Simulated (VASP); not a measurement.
# MnI₂, spin and orbital moments with spin-orbit coupling: which settings are enough?

MnI₂, sheet, 3 atoms in the cell. PBEsol, DFT+U, spin-orbit coupling; PAW potentials I, Mn_pv (PBE set). VASP 6.6.1.

Wanted: orbital moments along the spin within 0.02 muB; spin moments within 0.02 muB.

Hubbard U (eV): Mn shell d, U 4; LDAUTYPE: 2; Starting moments (muB): 0, 0, 0, 0, 0, 0, 5, 0, 0.

POSCAR:
```
MnI2
1.0
    4.1600000000      0.0000000000      0.0000000000
   -2.0800000000     -3.6026656797      0.0000000000
    0.0000000000      0.0000000000    -19.4100000000
I Mn
2 1
Direct
    0.0000000000      0.0000000000      0.5878413189
    0.6666666666      0.3333333334      0.4121586811
    0.3333333333      0.6666666667      0.5000000000
```

The series start from Symmetry (ISYM): -1; Electronic algorithm: All; Density mixing: linear for magnets; LMAXMIX: 4; Cutoff (eV): 400; Smearing width (eV): 0.05; k-point spacing (1/Å): 0.45. Each series keeps the choices made before it, and each single choice may use up half of a tolerance.

## Symmetry (ISYM)

| Symmetry (ISYM) | Orbital moments along the spin, largest deviation (muB) | Spin moments, largest deviation (muB) | SCF iterations | Time (s) |
|---|---|---|---|---|
| -1 | 0.000 | 0.000 | 24 | 58 |
| 2 | 0.000 | 0.000 | 23 | 31 |

## Electronic algorithm

| Electronic algorithm | Orbital moments along the spin, largest deviation (muB) | Spin moments, largest deviation (muB) | SCF iterations | Time (s) |
|---|---|---|---|---|
| All | 0.000 | 0.000 | 23 | 31 |
| Normal | 0.000 | 0.000 | 22 | 22 |
| Fast | 0.000 | 0.000 | 22 | 30 |

## Density mixing

| Density mixing | Orbital moments along the spin, largest deviation (muB) | Spin moments, largest deviation (muB) | SCF iterations | Time (s) |
|---|---|---|---|---|
| linear for magnets | 0.000 | 0.000 | 22 | 22 |
| default | 0.000 | 0.000 | 34 | 33 |
| AMIX 0.2, AMIX_MAG 0.8 | 0.000 | 0.000 | 28 | 27 |

## Cutoff (eV)

| Cutoff (eV) | Orbital moments along the spin, largest deviation (muB) | Spin moments, largest deviation (muB) | SCF iterations | Time (s) |
|---|---|---|---|---|
| 300 | 0.000 | 0.003 | 22 | 12 |
| 350 | 0.000 | 0.002 | 22 | 20 |
| 400 | 0.000 | 0.000 | 22 | 22 |
| 450 | 0.000 | 0.000 | 20 | 28 |
| 520 | 0.000 | 0.000 | 20 | 31 |
| 600 (reference) | 0.000 | 0.000 | 20 | 47 |

## Smearing width (eV)

| Smearing width (eV) | Orbital moments along the spin, largest deviation (muB) | Spin moments, largest deviation (muB) | SCF iterations | Time (s) |
|---|---|---|---|---|
| 0.2 | 0.000 | 0.000 | 22 | 12 |
| 0.1 | 0.000 | 0.000 | 22 | 13 |
| 0.05 | 0.000 | 0.000 | 22 | 12 |
| 0.02 (reference) | 0.000 | 0.000 | 22 | 13 |

## k-point spacing (1/Å)

| k-point spacing (1/Å) | Orbital moments along the spin, largest deviation (muB) | Spin moments, largest deviation (muB) | SCF iterations | Time (s) |
|---|---|---|---|---|
| 0.6 | 0.000 | 0.005 | 21 | 8.9 |
| 0.45 | 0.000 | 0.002 | 22 | 12 |
| 0.35 | 0.000 | 0.001 | 21 | 15 |
| 0.28 | 0.000 | 0.000 | 22 | 24 |
| 0.22 (reference) | 0.000 | 0.000 | 21 | 27 |

## Question

The rows run from the loosest to the tightest. For each series: choose the loosest value from which every tighter one stays within half of the tolerance; for a choice without an order, such as the algorithm, keep the first row unless others stay within half of the tolerance and are at least 30 % faster, and then take the fastest.

## Answer

- Symmetry (ISYM): 2
- Electronic algorithm: Normal
- Density mixing: linear for magnets
- Cutoff (eV): 300
- Smearing width (eV): 0.2
- k-point spacing (1/Å): 0.6

## All choices together

| Input | Orbital moments along the spin, largest deviation (muB) | Spin moments, largest deviation (muB) | Time (s) |
|---|---|---|---|
| LSORBIT with default moments, cutoff and mixing (naive) | 0.001 | 0.001 | 12 |
| chosen settings | 0.000 | 0.009 | 8.9 |
| reference settings throughout | 0.000 | 0.000 | 421 |

The tolerance is met.

Values of the reference run: Orbital moments along the spin: -0.001, -0.001, 0.011 μB; Spin moments: 0.039, 0.039, 4.591 μB.

## The input

INCAR:
```
SYSTEM = MnI2
PREC = Accurate
ENCUT = 300
EDIFF = 1E-7
NELM = 200
ALGO = Normal
ISMEAR = 0
SIGMA = 0.2
LREAL = .False.
LASPH = .True.
LMAXMIX = 4
LORBIT = 11
LWAVE = .False.
LCHARG = .False.
GGA = PS
GGA_COMPAT = .False.
ISYM = 2
LSORBIT = .True.
LORBMOM = .True.
MAGMOM = 0 0 0 0 0 0 5 0 0
NBANDS = 45
AMIX = 0.2
BMIX = 1E-4
AMIX_MAG = 0.8
BMIX_MAG = 1E-4
LDAU = .True.
LDAUTYPE = 2
LDAUL = -1 2
LDAUU = 0 4
LDAUJ = 0 0
LDAUPRINT = 1
```

KPOINTS:
```
Automatic mesh
0
Gamma
  3 3 1
  0 0 0
```

Commands:
```
cat potpaw_PBE.64/I/POTCAR potpaw_PBE.64/Mn_pv/POTCAR > POTCAR
mpirun -np 8 vasp_ncl > vasp.out
```

The naive input happens to agree within the tolerance here, in 12 s.

The chosen input took VASP 6.6.1 8.9 s on 8 cores (Intel Xeon 6975P-C (Granite Rapids)), a shared host.
